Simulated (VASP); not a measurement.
## A VASP study of BN (r2SCAN): structure first, properties next

What structure and properties does r2SCAN give BN, and how near are they to the measured ones? The steps: relaxing cell and atoms (r2SCAN), second relaxation, single point with fields (r2SCAN), bands along the symmetry lines (r2SCAN), total and projected DOS (r2SCAN), vibrations at Γ (r2SCAN), independent-particle dielectric function (r2SCAN), optical spectrum (r2SCAN) and self-consistent run (r2SCAN), changed input. The start is a cell from a database of measured crystal structures.

Program: VASP 6.6.1. Level of theory: r2SCAN; plane waves and PAW (B, N). Results are calculated unless marked as measured.

**What experiment says.**

“Anisotropic thermo-mechanical response of layered hexagonal boron nitride and black phosphorus: application as a simultaneous pressure and temperature sensor” (2023, arxiv:2307.07533) reports for BN, hexagonal layered, AA' stacking, by synchrotron powder XRD, Le Bail (commercial high-purity powder, 300 K): lattice constant a (a at 300 K) 2.5069 ± 0.0002 Å [300 K value from polynomial fit to temperature-dependent data]; lattice constant c (c at 300 K) 6.6706 ± 0.0007 Å [300 K value from linear fit to temperature-dependent data].

“Low frequency Raman spectroscopy of few-atomic-layer thick hBN crystals” (2017, arxiv:1705.01298) reports for BN, hexagonal (hBN), by micro-Raman, 514.5 nm (HPHT-grown single crystal, 300 K): Raman mode (E2g low-frequency interlayer shear mode) 52.5 cm⁻¹; Raman mode (E2g high-frequency in-plane mode) 1366 cm⁻¹.

This is a report of a sequence of runs, with most program output left out.

The database entry behind the starting cell differs from later determinations by our own check (about 0.3 % short, minor phase), so it need not match the best structure at ambient conditions.

### 1. The structure

Before any relaxation, the start is as follows. It takes space group P6_3/mmc (No. 194, hexagonal). The conventional cell has a = 2.498 Å, b = 2.498 Å, c = 6.636 Å, α = 90.00°, β = 90.00°, γ = 120.00°. B has 3 N at 1.44 Å nearest. N has 3 B at 1.44 Å nearest. Farther neighbours and most contacts between anions are not listed.

Coordinates:

```xyz
4
Lattice="2.4982 0.0000 0.0000 -1.2491 2.1635 0.0000 0.0000 0.0000 6.6357" Properties=species:S:1:pos:R:3 pbc="T T T"
B     0.0000    1.4424    1.6589
B     1.2491    0.7212    4.9768
N     0.0000    1.4424    4.9768
N     1.2491    0.7212    1.6589
```

### 2. Relaxing cell and atoms (r2SCAN)

Properties are meant for the cell that this level of theory prefers, so cell and atoms are relaxed first (ISIF = 3) until forces and stress are small; EDIFFG sets the threshold. r2SCAN adds the kinetic-energy density, costs more than a GGA and is run with LASPH.

INCAR reads:

```
SYSTEM = BN
PREC = Accurate
ENCUT = 520
EDIFF = 1E-06
NELM = 100
ISMEAR = 0
SIGMA = 0.05
LREAL = .FALSE.
ALGO = Normal
METAGGA = R2SCAN
LASPH = .TRUE.
NBANDS = 14
LORBIT = 11
LWAVE = .FALSE.
LCHARG = .FALSE.
KPAR = 4
IBRION = 2
NSW = 60
ISIF = 3
EDIFFG = -0.01
```

POSCAR reads:

```
BN
1.0
    2.4982400000      0.0000000000      0.0000000000
   -1.2491200000      2.1635393048      0.0000000000
    0.0000000000      0.0000000000      6.6357000000
B N
2 2
Direct
    0.3333333333      0.6666666667      0.2500000000
    0.6666666667      0.3333333333      0.7500000000
    0.3333333333      0.6666666667      0.7500000000
    0.6666666667      0.3333333333      0.2500000000
```

KPOINTS reads:

```
Automatic mesh
0
Gamma
9 9 3
0 0 0
```

PAW data sets: B and N (PBE family, release 64).

Run with:

```bash
> mpirun -np 4 vasp_std
```

It took 47 s on 4 MPI ranks of Intel Xeon 6975P-C (Granite Rapids), shared host; peak memory 0.6 GiB.

The gap is read on the k-mesh alone, so it is an upper bound where the band edges lie off the mesh. The bonds form layers, held to each other by dispersion, which r2SCAN holds only at short range, so the spacing between them may come out too wide. The PAW data sets were made with PBE, which is usual practice but a small mismatch for other functionals. The run keeps the 24 symmetry operations of its start, so it cannot find a distortion of lower symmetry.

The steps of the relaxation:

```tsv
step	energy less that of the first step (eV)	largest force (eV/Å)	pressure (GPa)	volume (Å³)
1	0.0000	0.0000	1.54	35.87
2	0.0021	0.0000	-2.40	36.32
3	-0.0008	0.0000	0.15	36.02
4	-0.0011	0.0000	0.13	36.08
5	-0.0016	0.0000	0.10	36.26
6	-0.0022	0.0000	0.05	36.61
```

```tsv
conventional cell, symmetrised	before	after	change
a (Å)	2.498	2.502	+0.2 %
b (Å)	2.498	2.502	+0.2 %
c (Å)	6.636	6.750	+1.7 %
volume (Å³/atom)	8.97	9.15	+2.1 %
```

The relaxed structure:

```
B N
1.0
     2.50238    0.00000    0.00000
    -1.25119    2.16712    0.00000
     0.00000    0.00000    6.75036
B N
2 2
Direct
  0.33333 0.66667 0.25000
  0.66667 0.33333 0.75000
  0.33333 0.66667 0.75000
  0.66667 0.33333 0.25000
```

A gap read on the k-mesh alone can miss the band edges.

Numbers from this step:

- electrons: 16
- bands: 14
- irreducible k-points: 24
- symmetry operations: 24
- free energy (TOTEN): -38.59 eV
- Fermi energy: 2.134 eV
- pressure: 0.05114 GPa
- metallic: no
- valence top at k: 0.3333, 0.3333, 0.3333
- conduction bottom at k: 0.4444, 0.1111, 0
- least direct gap at k: 0.4444, 0.1111, 0
- SCF cycles over all ionic steps: 42
- gap on the k-mesh: 5.053 eV
- least direct gap on the k-mesh: 5.372 eV

It ends with forces that vanish by symmetry and a pressure of 0.05 GPa. The volume lies +2.1 % from that of the database's start.

### 3. Second relaxation

A relaxation keeps the plane waves of the cell it began with, so it is repeated from the new cell, on a basis made for it.

INCAR is that of step 2.

POSCAR reads:

```
BN
1.0
    2.5023754320      0.0000000000      0.0000000000
   -1.2511877160      2.1671206940      0.0000000000
    0.0000000000      0.0000000000      6.7503602632
B N
2 2
Direct
    0.3333333333      0.6666666667      0.2500000000
    0.6666666667      0.3333333333      0.7500000000
    0.3333333333      0.6666666667      0.7500000000
    0.6666666667      0.3333333333      0.2500000000
```

KPOINTS is that of step 2.

Run with:

```bash
> mpirun -np 4 vasp_std
```

It took 51 s on 4 MPI ranks; peak memory 0.58 GiB; 3.3 min of CPU time.

Relaxation path:

```tsv
step	energy less that of the first step (eV)	largest force (eV/Å)	pressure (GPa)	volume (Å³)
1	0.0000	0.0000	0.14	36.61
2	0.0000	0.0000	-0.07	36.65
3	0.0000	0.0000	-0.09	36.65
4	0.0000	0.0000	-0.10	36.66
5	-0.0001	0.0000	-0.11	36.69
6	-0.0001	0.0000	-0.12	36.75
7	-0.0001	0.0000	-0.14	36.86
8	-0.0001	0.0000	0.18	36.83
9	-0.0001	0.0000	-0.01	36.85
```

```tsv
conventional cell, symmetrised	before	after	change
a (Å)	2.502	2.503	+0.0 %
b (Å)	2.502	2.503	+0.0 %
c (Å)	6.750	6.794	+0.6 %
volume (Å³/atom)	9.15	9.21	+0.7 %
```

The relaxed structure:

```
B N
1.0
     2.50255    0.00000    0.00000
    -1.25128    2.16727    0.00000
     0.00000    0.00000    6.79415
B N
2 2
Direct
  0.33333 0.66667 0.25000
  0.66667 0.33333 0.75000
  0.33333 0.66667 0.75000
  0.66667 0.33333 0.25000
```

This step gave:

```yaml
free_energy_toten: -38.60 eV
fermi_energy: 2.150 eV
pressure: -0.01325 GPa
scf_cycles_over_all_ionic_steps: 45
gap_on_the_k_mesh: 5.058 eV
least_direct_gap_on_the_k_mesh: 5.391 eV
```

It ends with forces that vanish by symmetry and a pressure of -0.01 GPa.

### 4. Single point with fields (r2SCAN)

The relaxed cell gets a fresh self-consistent run, on a basis set for its own volume, to fix the density and to check the remaining stress.

Edit INCAR of step 3 so:

```diff
@@ -14,7 +14,5 @@
 LWAVE = .FALSE.
-LCHARG = .FALSE.
-KPAR = 4
-IBRION = 2
-NSW = 60
-ISIF = 3
-EDIFFG = -0.01
+LCHARG = .TRUE.
+ISIF = 2
+LELF = .TRUE.
+LVHAR = .TRUE.
```

POSCAR reads:

```
BN
1.0
    2.5025513874      0.0000000000      0.0000000000
   -1.2512756937      2.1672730759      0.0000000000
    0.0000000000      0.0000000000      6.7941535949
B N
2 2
Direct
    0.3333333333      0.6666666667      0.2500000000
    0.6666666667      0.3333333333      0.7500000000
    0.3333333333      0.6666666667      0.7500000000
    0.6666666667      0.3333333333      0.2500000000
```

KPOINTS is that of step 3.

Run with:

```bash
> mpirun -np 4 vasp_std
```

Elapsed: 14 s, on 4 MPI ranks; peak memory 0.45 GiB; 52 s of CPU time.

This step gave:

| Quantity | Value |
| --- | --- |
| SCF cycles | 13 |
| bands | 16 |
| Fermi energy | 2.062 eV |
| pressure | 0.03480 GPa |
| gap on the k-mesh | 5.059 eV |
| least direct gap on the k-mesh | 5.392 eV |

Valence electrons inside each PAW sphere by angular momentum. Sphere charges, by row:

```tsv
atom	s (e)	p (e)	d (e)	tot (e)
B1	0.745	1.404	0	2.149
B2	0.745	1.404	0	2.149
N3	1.238	2.825	0	4.063
N4	1.238	2.825	0	4.063
```

Valence density in the ac plane at fractional y = 0.333, with atoms of B and N within 0.2 Å of it. It is the smooth field of the valence electrons, not physical close to the nuclei.

Values in e/Å³, 24 rows by 13 columns, each cell a mean:
```
0.0 0.0 0.0 0.0 0.0 0.0 0.0 0.0 0.0 0.0 0.0 0.0 0.0
0.1 0.1 0.1 0.1 0.1 0.1 0.1 0.1 0.1 0.1 0.1 0.1 0.1
0.2 0.2 0.2 0.2 0.2 0.2 0.2 0.2 0.2 0.2 0.2 0.2 0.2
0.4 0.4 0.4 0.4 0.4 0.4 0.4 0.4 0.4 0.3 0.4 0.4 0.4
0.8 0.8 0.8 0.8 0.8 0.8 0.7 0.6 0.5 0.4 0.6 0.7 0.7
1.0 1.0 1.0 1.0 1.0 1.0 1.0 0.8 0.4 0.4 0.6 0.9 1.0
0.9 0.9 0.9 0.9 0.9 0.9 0.9 0.7 0.5 0.4 0.6 0.8 0.9
0.5 0.5 0.5 0.5 0.5 0.5 0.5 0.5 0.4 0.4 0.4 0.5 0.5
0.3 0.3 0.3 0.3 0.3 0.3 0.2 0.2 0.2 0.2 0.2 0.2 0.2
0.1 0.1 0.1 0.1 0.1 0.1 0.1 0.1 0.1 0.1 0.1 0.1 0.1
0.0 0.0 0.0 0.0 0.0 0.0 0.0 0.0 0.0 0.0 0.0 0.0 0.0
0.0 0.0 0.0 0.0 0.0 0.0 0.0 0.0 0.0 0.0 0.0 0.0 0.0
0.0 0.0 0.0 0.0 0.0 0.0 0.1 0.1 0.1 0.1 0.1 0.1 0.0
0.1 0.1 0.1 0.1 0.1 0.1 0.1 0.1 0.2 0.2 0.1 0.1 0.1
0.2 0.2 0.1 0.1 0.2 0.2 0.3 0.4 0.5 0.5 0.5 0.4 0.3
0.4 0.3 0.3 0.3 0.4 0.6 0.8 1.2 1.5 1.5 1.3 0.9 0.6
0.8 0.5 0.4 0.5 0.7 1.0 1.7 2.5 3.0 3.1 2.7 1.9 1.2
1.0 0.7 0.5 0.6 0.9 1.4 2.4 3.4 3.8 3.8 3.6 2.7 1.7
0.9 0.6 0.5 0.5 0.7 1.2 2.0 3.0 3.5 3.5 3.2 2.3 1.4
0.5 0.4 0.3 0.3 0.4 0.7 1.0 1.5 1.9 1.9 1.6 1.2 0.8
0.3 0.2 0.2 0.2 0.2 0.3 0.4 0.6 0.7 0.7 0.6 0.5 0.4
0.1 0.1 0.1 0.1 0.1 0.1 0.2 0.2 0.2 0.2 0.2 0.2 0.1
0.0 0.0 0.0 0.0 0.0 0.1 0.1 0.1 0.1 0.1 0.1 0.1 0.1
0.0 0.0 0.0 0.0 0.0 0.0 0.0 0.0 0.0 0.0 0.0 0.0 0.0
```
Columns run along a (2.5 Å), rows up along c (6.8 Å). Atoms in or near the plane, at fractional coordinates: B at (0.67, 0.75), N at (0.67, 0.25).

Electrostatic potential energy in the ac plane at fractional y = 0.333, with atoms of B and N within 0.2 Å of it. With pseudopotentials it is smooth inside the atoms' cores, unlike the true potential.

Ten even steps from '_' (-41 eV) to '@' (6 eV), each cell a mean:
```
@@@@@@@@@@@@@@@@@@@@@@@@@@
@@@@@@@@@@@@@@@@@@@@@@@@@@
@@@@@@@@@@@@%%%%%%%%%%%%@@
%%@@@@@@%%%%##++======**%%
%%%%%%%%%%##==::====----**
##########++::==@@@@**::==
##########**----****==::++
%%%%%%%%%%%%**==------++##
@@@@@@@@@@@@%%########%%%%
@@@@@@@@@@@@@@@@@@@@@@@@@@
@@@@@@@@@@@@@@@@@@@@@@@@@@
@@@@@@@@@@@@@@@@@@@@@@@@@@
@@@@@@@@@@@@@@@@@@@@@@@@@@
@@@@@@@@@@@@@@@@@@@@@@@@@@
@@@@@@@@@@@@@@@@@@@@@@@@@@
%%%%%%%%%%%%%%**++==**%%%%
%%##########==..______--##
####****##**..____..____++
####**######--________..**
%%%%%%%%%%%%##++--::==##%%
@@@@@@@@@@@@@@@@%%%%%%@@@@
@@@@@@@@@@@@@@@@@@@@@@@@@@
@@@@@@@@@@@@@@@@@@@@@@@@@@
@@@@@@@@@@@@@@@@@@@@@@@@@@
```
Columns run along a (2.5 Å; values clipped at the 3rd and 97th percentile), rows up along c (6.8 Å). Atoms in or near the plane, at fractional coordinates: B at (0.67, 0.75), N at (0.67, 0.25).

ELF in the ac plane at fractional y = 0.333, with atoms of B and N within 0.2 Å of it. It is the smooth field of the valence electrons, not physical close to the nuclei.

Values, 24 rows by 13 columns, each cell a mean:
```
0.05 0.06 0.06 0.06 0.06 0.05 0.04 0.04 0.04 0.04 0.04 0.04 0.05
0.21 0.23 0.24 0.23 0.22 0.20 0.17 0.14 0.13 0.12 0.13 0.15 0.18
0.45 0.46 0.46 0.46 0.45 0.43 0.38 0.30 0.23 0.22 0.26 0.34 0.41
0.63 0.61 0.59 0.60 0.62 0.61 0.53 0.36 0.20 0.17 0.27 0.47 0.60
0.73 0.69 0.66 0.67 0.72 0.72 0.61 0.33 0.10 0.06 0.20 0.53 0.71
0.78 0.72 0.67 0.70 0.76 0.76 0.63 0.30 0.04 0.01 0.14 0.54 0.76
0.76 0.71 0.67 0.69 0.74 0.74 0.62 0.31 0.07 0.03 0.17 0.54 0.74
0.66 0.64 0.61 0.63 0.65 0.65 0.56 0.36 0.17 0.14 0.26 0.49 0.64
0.51 0.51 0.50 0.51 0.51 0.49 0.43 0.33 0.24 0.22 0.28 0.39 0.47
0.29 0.31 0.31 0.31 0.30 0.27 0.24 0.20 0.17 0.16 0.18 0.21 0.26
0.08 0.09 0.09 0.09 0.08 0.07 0.06 0.06 0.05 0.05 0.05 0.06 0.07
0.02 0.02 0.02 0.02 0.02 0.02 0.02 0.02 0.02 0.02 0.02 0.02 0.02
0.05 0.03 0.03 0.03 0.04 0.07 0.11 0.15 0.18 0.18 0.16 0.13 0.09
0.21 0.11 0.08 0.09 0.17 0.29 0.41 0.49 0.53 0.53 0.50 0.44 0.33
0.45 0.26 0.17 0.21 0.38 0.57 0.67 0.72 0.74 0.75 0.73 0.69 0.60
0.63 0.40 0.25 0.33 0.56 0.73 0.79 0.80 0.78 0.78 0.79 0.79 0.75
0.73 0.49 0.29 0.40 0.67 0.81 0.81 0.73 0.57 0.53 0.67 0.80 0.82
0.78 0.53 0.31 0.43 0.72 0.83 0.80 0.57 0.22 0.15 0.44 0.76 0.83
0.76 0.52 0.30 0.41 0.70 0.82 0.81 0.66 0.42 0.37 0.58 0.78 0.83
0.66 0.43 0.26 0.35 0.60 0.76 0.80 0.79 0.76 0.75 0.78 0.80 0.78
0.51 0.30 0.19 0.25 0.44 0.63 0.72 0.76 0.77 0.77 0.76 0.73 0.66
0.29 0.16 0.11 0.13 0.24 0.39 0.52 0.59 0.62 0.63 0.60 0.54 0.43
0.08 0.05 0.03 0.04 0.06 0.11 0.17 0.23 0.26 0.27 0.24 0.19 0.13
0.02 0.02 0.01 0.01 0.02 0.02 0.03 0.04 0.04 0.04 0.04 0.03 0.02
```
Columns run along a (2.5 Å), rows up along c (6.8 Å). Atoms in or near the plane, at fractional coordinates: B at (0.67, 0.75), N at (0.67, 0.25).

In this run the pressure is 0.03 GPa, small enough to go on.

### 5. Bands along the symmetry lines (r2SCAN)

Levels along the symmetry lines show where the bands peak and cross; KPOINTS_OPT computes them in the converged potential.

INCAR reads:

```
SYSTEM = BN
PREC = Accurate
ENCUT = 520
EDIFF = 1E-06
NELM = 100
ISMEAR = 0
SIGMA = 0.05
LREAL = .FALSE.
ALGO = Normal
METAGGA = R2SCAN
LASPH = .TRUE.
NBANDS = 22
LORBIT = 11
LWAVE = .FALSE.
LCHARG = .FALSE.
KPAR = 4
```

POSCAR is that of step 4.

KPOINTS is that of step 4.

KPOINTS_OPT reads:

```
Line mode
16
Line-mode
Reciprocal
  0.00000000   0.00000000   0.00000000 GAMMA
  0.50000000   0.00000000   0.00000000 M

  0.50000000   0.00000000   0.00000000 M
  0.33333333   0.33333333   0.00000000 K

  0.33333333   0.33333333   0.00000000 K
  0.00000000   0.00000000   0.00000000 GAMMA

  0.00000000   0.00000000   0.00000000 GAMMA
  0.00000000   0.00000000   0.50000000 A

  0.00000000   0.00000000   0.50000000 A
  0.50000000   0.00000000   0.50000000 L

  0.50000000   0.00000000   0.50000000 L
  0.33333333   0.33333333   0.50000000 H

  0.33333333   0.33333333   0.50000000 H
  0.00000000   0.00000000   0.50000000 A

  0.50000000   0.00000000   0.50000000 L
  0.50000000   0.00000000   0.00000000 M

  0.33333333   0.33333333   0.00000000 K
  0.33333333   0.33333333   0.50000000 H
```

Run with:

```bash
> mpirun -np 4 vasp_std
```

The job ended after 55 s (4 MPI ranks; peak memory 0.66 GiB).

This step gave:

- bands: 22
- Fermi energy: 2.112 eV
- pressure: 0.03440 GPa
- least gap on mesh and path: 4.87 eV
- least direct gap on mesh and path: 5.365 eV
- valence top at k: 0.3111, 0.3111, 0
- conduction bottom at k: 0.5, 0, 0
- least direct gap at k: 0.3333, 0.3333, 0.5

Electronic bands along the path, in eV, zero at the valence-band top; v1 is the highest filled band, c1 the lowest empty one:

```tsv
point	v4	v3	v2	v1	c1	c2	c3	c4
Γ	-1.39	-1.39	-1.36	-1.36	5.44	10.73	12.28	12.28
0.47 of the way	-4.84	-3.04	-2.94	-2.89	7.14	9.70	10.62	11.38
M	-4.33	-4.27	-1.42	-0.52	4.87	6.20	10.17	10.66
0.47 of the way	-5.59	-5.52	-1.03	-0.27	5.12	6.08	11.74	12.58
K	-7.50	-7.50	-0.10	-0.10	5.51	5.51	11.27	13.99
0.47 of the way	-4.37	-4.33	-3.80	-2.14	8.38	8.74	8.86	13.22
Γ	-1.39	-1.39	-1.36	-1.36	5.44	10.73	12.28	12.28
0.47 of the way	-1.38	-1.38	-1.36	-1.36	6.04	9.82	12.30	12.30
A	-1.37	-1.37	-1.37	-1.37	7.80	7.80	12.34	12.34
0.47 of the way	-4.00	-4.00	-2.91	-2.91	8.67	8.67	11.27	11.27
L	-4.30	-4.30	-0.95	-0.95	5.32	5.32	10.60	10.60
0.47 of the way	-5.56	-5.56	-0.62	-0.62	5.41	5.41	12.46	12.46
H	-7.51	-7.51	-0.04	-0.04	5.33	5.33	12.48	12.48
0.47 of the way	-4.35	-4.35	-3.03	-3.03	8.35	8.35	11.48	11.48
A	-1.37	-1.37	-1.37	-1.37	7.80	7.80	12.34	12.34
jump to L	-4.30	-4.30	-0.95	-0.95	5.32	5.32	10.60	10.60
0.47 of the way	-4.32	-4.28	-1.26	-0.66	4.97	5.85	10.37	10.67
M	-4.33	-4.27	-1.42	-0.52	4.87	6.20	10.17	10.66
jump to K	-7.50	-7.50	-0.10	-0.10	5.51	5.51	11.27	13.99
0.47 of the way	-7.51	-7.51	-0.07	-0.07	5.43	5.43	11.54	13.86
H	-7.51	-7.51	-0.04	-0.04	5.33	5.33	12.48	12.48
```

Of the projections kept (B, N), the largest for each band there; the rest of the weight can lie on other orbitals:

```tsv
point	v4	v3	v2	v1	c1	c2	c3	c4
Γ	N 0.70	N 0.70	N 0.70	N 0.70	N 1.00	N 0.98	B 0.83	B 0.83
M	N 0.59	N 0.59	N 0.85	N 0.93	B 0.99	B 0.75	B 0.54	B 0.72
K	B 0.52	B 0.52	N 0.99	N 0.99	B 0.96	B 0.96	-	N 0.80
Γ	N 0.70	N 0.70	N 0.70	N 0.70	N 1.00	N 0.98	B 0.83	B 0.83
A	N 0.70	N 0.70	N 0.70	N 0.70	N 0.96	N 0.96	B 0.82	B 0.82
L	N 0.59	N 0.59	N 0.88	N 0.88	B 0.87	B 0.87	B 0.67	B 0.67
```

The path lowers the gap by 0.19 eV against the mesh alone, so a band edge lies off the mesh.

The path shows an indirect gap of 4.87 eV (valence top between K and Γ, conduction bottom at M). The least direct gap is 5.37 eV.

### 6. Total and projected DOS (r2SCAN)

Here the states are counted by energy and projected on the atoms. The mesh is finer than in the run before.

Edit INCAR of step 5 so:

```diff
@@ -5,3 +5,3 @@
 NELM = 100
-ISMEAR = 0
+ISMEAR = -5
 SIGMA = 0.05
@@ -16 +16,2 @@
 KPAR = 4
+NEDOS = 2001
```

POSCAR is that of step 5.

KPOINTS reads:

```
Automatic mesh
0
Gamma
13 13 4
0 0 0
```

Run with:

```bash
> mpirun -np 4 vasp_std
```

Run time: 43 s. Hardware: 4 MPI ranks; peak memory 0.7 GiB; 2.8 min of CPU time.

Numbers from this step:

* irreducible k-points: 63
* Fermi energy: 1.889 eV
* pressure: 0.03574 GPa
* valence top at k: 0.3077, 0.3077, 0
* conduction bottom at k: 0.4615, 0.07692, 0
* least direct gap at k: 0.3846, 0.2308, 0
* gap on the k-mesh: 4.937 eV
* least direct gap on the k-mesh: 5.386 eV

The density of states has structure finer than the step of the table below, so its rows give means over 1 eV, whole bins alone (the curve runs from -12.0 to 12.8 eV). Peaks (eV: height): total -8.3: 2.37, -4.3: 2.66, 12.3: 3.01, 12.6: 2.87; N p -8.3: 0.967, -4.3: 1.28, -2.8: 1.05, 7.9: 0.237; B p -4.3: 0.766, -2.8: 0.499, 5.4: 0.620, 12.3: 0.925; B s -8.9: 0.396, -8.3: 0.436, -7.3: 0.222, 11.0: 0.177; N s 7.9: 0.0489, 11.0: 0.134, 12.3: 0.147, 12.6: 0.118.

States under -12.0 eV and over 12.8 eV are left out. Table of density of states by energy, zero at the valence-band top; means over each step; values in states/eV/cell:

```tsv
energy (eV)	total	N p	B p	B s	N s
-10	0	0	0	0	0
-9	0.903	0.358	0.103	0.246	0.0125
-8	1.13	0.460	0.184	0.236	0.0364
-7	0.828	0.352	0.132	0.178	0.0322
-6	1.09	0.475	0.231	0.148	0.0286
-5	1.59	0.722	0.409	0.103	0.0227
-4	1.96	0.946	0.538	0.0545	0.0156
-3	1.54	0.756	0.358	0.0212	0.00835
-2	1.42	0.728	0.267	0.00620	0.00330
-1	1.18	0.611	0.0921	4.5e-4	3.1e-4
0	0.359	0.209	0.0101	1.0e-4	1.0e-5
1	0	0	0	0	0
2	0	0	0	0	0
3	0	0	0	0	0
4	0	0	0	0	0
5	0.366	0.0106	0.160	0	4.0e-4
6	1.19	0.109	0.451	1.4e-4	0.0106
7	0.866	0.134	0.219	3.6e-4	0.0222
8	0.910	0.185	0.145	9.6e-4	0.0330
9	0.531	0.145	0.0600	0.00250	0.0193
10	0.758	0.137	0.0903	0.0274	0.0468
11	1.20	0.0883	0.184	0.136	0.112
12	1.83	0.150	0.425	0.119	0.111
```

The gap on this mesh is 4.94 eV, over the 4.87 eV of the band run, since this mesh misses a band edge. In the top eV of the valence band the largest shares in the PAW spheres are N p 56 %; in the lowest eV of the conduction band, B p 42 % and N p 5 %. The rest lies in smaller channels or between the spheres.

### 7. Vibrations at Γ (r2SCAN)

Zone-centre modes test whether the atoms sit at a minimum within this cell. IBRION = 6 takes the force constants from differences of forces between displaced cells, so the forces must be tight.

INCAR reads:

```
SYSTEM = BN
PREC = Accurate
ENCUT = 520
EDIFF = 1E-08
NELM = 100
ISMEAR = 0
SIGMA = 0.05
LREAL = .FALSE.
ALGO = Normal
METAGGA = R2SCAN
LASPH = .TRUE.
NBANDS = 14
LORBIT = 11
LWAVE = .FALSE.
LCHARG = .FALSE.
KPAR = 4
IBRION = 6
NFREE = 2
POTIM = 0.015
ISIF = 2
NSW = 1
```

POSCAR is that of step 6.

KPOINTS reads:

```
Automatic mesh
0
Gamma
9 9 3
0 0 0
```

Run with:

```bash
> mpirun -np 4 vasp_std
```

Run time: 2.8 min. Hardware: 4 MPI ranks; peak memory 0.84 GiB.

The last energy, forces, stress and levels in OUTCAR belong to the last displaced cell, not to the cell of POSCAR.

This step gave:

```yaml
bands: 14
irreducible_k_points: 24
pressure_of_the_cell: 0.009593 GPa
largest_force_of_the_cell: 0 eV/Å
```

Transverse limit, no LO-TO splitting. The modes at Γ (shares of kinetic energy by element, %):

```tsv
mode	frequency (cm⁻¹)	symmetry	B %	N %
1	-0.2	acoustic	44	56
2	0.0	acoustic	44	56
3	0.0	acoustic	44	56
4	41.8	E2g	44	56
5	41.8	E2g	44	56
6	103.1	Bg	44	56
7	772.0	A2u	56	44
8	825.5	Bg	56	44
9	1361.4	E1u	56	44
10	1361.4	E1u	56	44
11	1361.5	E2g	56	44
12	1361.5	E2g	56	44
```

Displacements in mode 5 (41.8 cm⁻¹), the largest set to 1:
```
B1   0.00  1.00  0.00
B2   0.00 -1.00  0.00
N3   0.00 -1.00  0.00
N4   0.00  1.00  0.00
```

Displacements in mode 6 (103.1 cm⁻¹), the largest set to 1:
```
B1   0.00  0.00 -1.00
B2   0.00  0.00  1.00
N3   0.00  0.00  1.00
N4   0.00  0.00 -1.00
```

The three acoustic modes lie within 0.2 cm⁻¹ of zero, and all others are real. By the characters of their eigenvectors the optical modes sort into (cm⁻¹) Raman active: E2g 42, E2g 1362; infrared active: A2u 772, E1u 1361; silent: Bg 103, Bg 825. B labels carry no number here, since it depends on the setting of the axes. With a centre of inversion no mode is active in both.

[end of part 1 of 2]

[Lines on the potential files, build, host, timing and source positions are cut from VASP's logs without a mark.]

[Logs are printed without paths, hosts, clocks, repeated set-up lines and the standing remarks that a program may print on its own settings, such as how far it seeks lower states.]

[Hosts, paths, dates, database ids (printed as entryN), source tags and the programs' standing remarks are cut or masked in the printed files.]

[A measured line is paired with the nearest computed mode of its activity, which favours agreement.]

[In band tables of VASP the shares of atoms and orbitals are scaled to a sum of 1 inside the atoms' spheres.]
